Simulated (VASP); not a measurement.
# A VASP study of CeSb (r2SCAN + U): structure first, properties next, part 6 of 7

Aim: relax CeSb, then compute properties on the relaxed cell. Left out of this account: 1 further run (relaxation: a spoilt try). The start is a cell from a database of measured crystal structures.

VASP 6.6.1, plane waves and PAW; the level of theory is named at each step.

Still holding for the runs below: The cell holds one magnetic atom, so no antiferromagnetic order fits into it. DFT+U on an f shell has many metastable occupations, and no search among them was made.

So far, moment of the cell, from the last line of the log (μB): step 2 (full relaxation (r2SCAN + U)) 0.839; step 3 (second relaxation) 0.838; step 4 (single point with fields (r2SCAN + U)) 0.838; step 5 (bands along the symmetry lines (r2SCAN + U)) 0.837; step 6 (density of states (r2SCAN + U)) 0.844. The relaxed cell has a = 6.348 Å (conventional setting).

The database entry behind the starting cell differs from later determinations by our own check (about 0.3 % short), so it need not match the best structure at ambient conditions.

### 7. Zone-centre phonons (r2SCAN + U)

Level of this step: r2SCAN, DFT+U (Ce f 7 eV), spin-polarised from a ferromagnetic start; plane waves and PAW (Ce, Sb) (VASP).

Zone-centre modes test whether the atoms sit at a minimum within this cell. IBRION = 6 takes the force constants from differences of forces between displaced cells, so the forces must be tight.

Contents of INCAR:

```
SYSTEM = CeSb
PREC = Accurate
ENCUT = 400
EDIFF = 1E-08
NELM = 100
ISMEAR = 1
SIGMA = 0.2
LREAL = .FALSE.
ALGO = Normal
METAGGA = R2SCAN
LASPH = .TRUE.
NBANDS = 15
ISPIN = 2
MAGMOM = 0.761 -0.037
LDAU = .TRUE.
LDAUTYPE = 2
LDAUL = 3 -1
LDAUU = 7 0
LDAUJ = 0 0
LDAUPRINT = 1
LMAXMIX = 6
LORBIT = 11
LWAVE = .FALSE.
LCHARG = .FALSE.
KPAR = 2
IBRION = 6
NFREE = 2
POTIM = 0.015
ISIF = 2
NSW = 1
```

Contents of POSCAR:

```
CeSb
1.0
    0.0000000000      3.1738509633      3.1738509633
    3.1738509633      0.0000000000      3.1738509633
    3.1738509633      3.1738509633      0.0000000000
Ce Sb
1 1
Direct
    0.0000000000      0.0000000000      0.0000000000
    0.5000000000      0.5000000000      0.5000000000
```

Contents of KPOINTS:

```
Automatic mesh
0
Gamma
11 11 11
0 0 0
```

Potentials, in the order of the species: Ce and Sb (PBE family, release 64).

On the command line:

```
$ mpirun -np 2 vasp_std
```

The log of the run:

```text
[... set-up lines as in an earlier step ...]
 entering main loop
       N       E                     dE             d eps       ncg     rms          rms(c)
DAV:   1     0.933408788987E+02    0.93341E+02   -0.54166E+03  3360   0.932E+02
DAV:   2    -0.493369950712E+02   -0.14268E+03   -0.13580E+03  4468   0.201E+02
DAV:   3    -0.617539348007E+02   -0.12417E+02   -0.12215E+02  4725   0.810E+01
DAV:   4    -0.623509621759E+02   -0.59703E+00   -0.59438E+00  5869   0.178E+01
DAV:   5    -0.623792269287E+02   -0.28265E-01   -0.28242E-01  4757   0.348E+00    0.848E+00
DAV:   6    -0.562739053536E+02    0.61053E+01   -0.10483E+01  5722   0.186E+01    0.326E+00
DAV:   7    -0.563527192242E+02   -0.78814E-01   -0.13023E+00  4793   0.692E+00    0.223E+00
DAV:   8    -0.567671918654E+02   -0.41447E+00   -0.25734E+00  5574   0.630E+00    0.659E+00
DAV:   9    -0.568538545473E+02   -0.86663E-01   -0.23760E-01  5670   0.413E+00    0.614E+00
DAV:  10    -0.567034978247E+02    0.15036E+00   -0.12058E-01  5607   0.275E+00    0.443E+00
DAV:  11    -0.566693365797E+02    0.34161E-01   -0.24177E-02  5762   0.111E+00    0.360E+00
DAV:  12    -0.565914336297E+02    0.77903E-01   -0.63724E-01  5809   0.629E+00    0.892E-01
DAV:  13    -0.565988647433E+02   -0.74311E-02   -0.34346E-02  5301   0.112E+00    0.948E-01
DAV:  14    -0.565933610120E+02    0.55037E-02   -0.21445E-02  5401   0.924E-01    0.176E-01
DAV:  15    -0.565936716272E+02   -0.31062E-03   -0.16198E-03  5735   0.235E-01    0.809E-02
DAV:  16    -0.565937740276E+02   -0.10240E-03   -0.10632E-03  5747   0.201E-01    0.102E-01
DAV:  17    -0.565937067466E+02    0.67281E-04   -0.23200E-04  5741   0.139E-01    0.273E-02
DAV:  18    -0.565937160051E+02   -0.92585E-05   -0.21724E-04  5520   0.783E-02    0.489E-02
DAV:  19    -0.565937187306E+02   -0.27255E-05   -0.23955E-05  5396   0.439E-02    0.286E-02
DAV:  20    -0.565937168474E+02    0.18832E-05   -0.17210E-05  5878   0.326E-02    0.996E-03
DAV:  21    -0.565937170612E+02   -0.21383E-06   -0.12652E-06  5551   0.807E-03    0.587E-03
DAV:  22    -0.565937168683E+02    0.19286E-06   -0.18215E-06  5869   0.112E-02    0.490E-04
DAV:  23    -0.565937168516E+02    0.16720E-07   -0.20366E-07  5457   0.254E-03    0.142E-03
DAV:  24    -0.565937168746E+02   -0.22928E-07   -0.28697E-08  4759   0.154E-03    0.782E-04
DAV:  25    -0.565937169405E+02   -0.65921E-07   -0.16787E-08  4168   0.116E-03    0.149E-04
DAV:  26    -0.565937169815E+02   -0.41015E-07   -0.30907E-09  2618   0.538E-04    0.146E-04
DAV:  27    -0.565937169785E+02    0.30100E-08   -0.22508E-09  2380   0.466E-04
   1 F= -.56593717E+02 E0= -.56584411E+02  d E =-.279172E-01  mag=     0.7916
 Found     2 degrees of freedom:
 Finite differences POTIM= 0.01500 DOF=   2
 bond charge predicted
       N       E                     dE             d eps       ncg     rms          rms(c)
DAV:   1    -0.565833692197E+02    0.10348E-01   -0.80539E-01  7560   0.591E+00    0.203E-01
DAV:   2    -0.565925570577E+02   -0.91878E-02   -0.43173E-02 12005   0.165E+00    0.102E-01
DAV:   3    -0.565943593522E+02   -0.18023E-02   -0.96708E-03 11880   0.349E-01    0.357E-01
DAV:   4    -0.565925754188E+02    0.17839E-02   -0.55183E-03 13339   0.252E-01    0.122E-01
DAV:   5    -0.565930279306E+02   -0.45251E-03   -0.11746E-04 10657   0.114E-01    0.113E-01
DAV:   6    -0.565931882401E+02   -0.16031E-03   -0.24567E-04 11821   0.552E-02    0.154E-01
DAV:   7    -0.565934844957E+02   -0.29626E-03   -0.85897E-03 11762   0.246E-01    0.242E-01
DAV:   8    -0.565928888575E+02    0.59564E-03   -0.10328E-03 10881   0.224E-01    0.148E-01
DAV:   9    -0.565928888543E+02    0.32408E-08   -0.44992E-05 12209   0.438E-02    0.127E-01
DAV:  10    -0.565928364685E+02    0.52386E-04   -0.24757E-03 13203   0.808E-02    0.887E-02
DAV:  11    -0.565931063432E+02   -0.26987E-03   -0.17693E-04 10498   0.103E-01    0.125E-01
DAV:  12    -0.565931511725E+02   -0.44829E-04   -0.59615E-05 11762   0.599E-02    0.146E-01
DAV:  13    -0.565930299461E+02    0.12123E-03   -0.16088E-04 11332   0.580E-02    0.113E-01
DAV:  14    -0.565930141745E+02    0.15772E-04   -0.74566E-05 12095   0.307E-02    0.851E-02
DAV:  15    -0.565930324564E+02   -0.18282E-04   -0.34900E-05 11548   0.264E-02    0.669E-02
DAV:  16    -0.565930436980E+02   -0.11242E-04   -0.37824E-05 11869   0.280E-02    0.487E-02
DAV:  17    -0.565930530802E+02   -0.93822E-05   -0.55645E-05 11518   0.373E-02    0.321E-02
DAV:  18    -0.565930555176E+02   -0.24375E-05   -0.41608E-05 12359   0.284E-02    0.159E-02
DAV:  19    -0.565930594558E+02   -0.39382E-05   -0.16872E-05 12313   0.178E-02    0.484E-03
DAV:  20    -0.565930617131E+02   -0.22573E-05   -0.15128E-06 10947   0.797E-03    0.134E-03
DAV:  21    -0.565930621359E+02   -0.42284E-06   -0.26089E-07 11005   0.475E-03    0.113E-03
DAV:  22    -0.565930621381E+02   -0.21780E-08   -0.79558E-08 10317   0.151E-03
   2 F= -.56593062E+02 E0= -.56583759E+02  d E =-.279087E-01  mag=     0.7917
[...]
3 F= -.56593062E+02 E0= -.56583759E+02  d E =-.279083E-01  mag=     0.7917
[...]
4 F= -.56593066E+02 E0= -.56583763E+02  d E =-.279083E-01  mag=     0.7917
 Finite differences progress:
  Degree of freedom:   2/  2
  Displacement:        1/  2
  Total:               3/  4
 bond charge predicted
       N       E                     dE             d eps       ncg     rms          rms(c)
DAV:   1    -0.565920531970E+02    0.10123E-02   -0.21842E-01  8344   0.208E+00    0.968E-02
DAV:   2    -0.565930024772E+02   -0.94928E-03   -0.83131E-03 10850   0.629E-01    0.550E-02
DAV:   3    -0.565930317004E+02   -0.29223E-04   -0.67001E-04 11663   0.156E-01    0.256E-02
DAV:   4    -0.565930881973E+02   -0.56497E-04   -0.22520E-04 11668   0.654E-02    0.515E-02
DAV:   5    -0.565933015744E+02   -0.21338E-03   -0.55377E-04 13878   0.438E-02    0.144E-01
DAV:   6    -0.565929597265E+02    0.34185E-03   -0.12695E-03 11544   0.833E-02    0.219E-02
DAV:   7    -0.565930609030E+02   -0.10118E-03   -0.23731E-05  9442   0.593E-02    0.883E-03
DAV:   8    -0.565930661009E+02   -0.51980E-05   -0.18892E-05 12509   0.240E-02    0.111E-02
DAV:   9    -0.565930654542E+02    0.64670E-06   -0.63388E-06 12737   0.151E-02    0.175E-03
DAV:  10    -0.565930655801E+02   -0.12589E-06   -0.44644E-07 10539   0.386E-03    0.144E-03
DAV:  11    -0.565930655727E+02    0.74076E-08   -0.16811E-07 11015   0.243E-03    0.225E-03
DAV:  12    -0.565930655150E+02    0.57744E-07   -0.17582E-07  8683   0.163E-03    0.636E-04
DAV:  13    -0.565930655317E+02   -0.16685E-07   -0.10252E-08  5993   0.779E-04    0.303E-04
DAV:  14    -0.565930655384E+02   -0.67701E-08   -0.34163E-09  5222   0.587E-04
   5 F= -.56593066E+02 E0= -.56583763E+02  d E =-.279082E-01  mag=     0.7917
 Finite differences progress:
  Degree of freedom:   2/  2
  Displacement:        2/  2
  Total:               4/  4
```

It took 47 min on 2 MPI ranks of AMD EPYC 7R43, shared host; peak memory 0.83 GiB.

(Part 6 of 7 ends here.)

[Lines on the potential files, build, host, timing and source positions are cut from VASP's logs without a mark.]

[Logs are printed without paths, hosts, clocks, repeated set-up lines and the standing remarks that a program may print on its own settings, such as how far it seeks lower states.]

[Hosts, paths, dates, database ids (printed as entryN), source tags and the programs' standing remarks are cut or masked in the printed files.]

[A measured line is paired with the nearest computed mode of its activity, which favours agreement.]

[In band tables of VASP the shares of atoms and orbitals are scaled to a sum of 1 inside the atoms' spheres.]
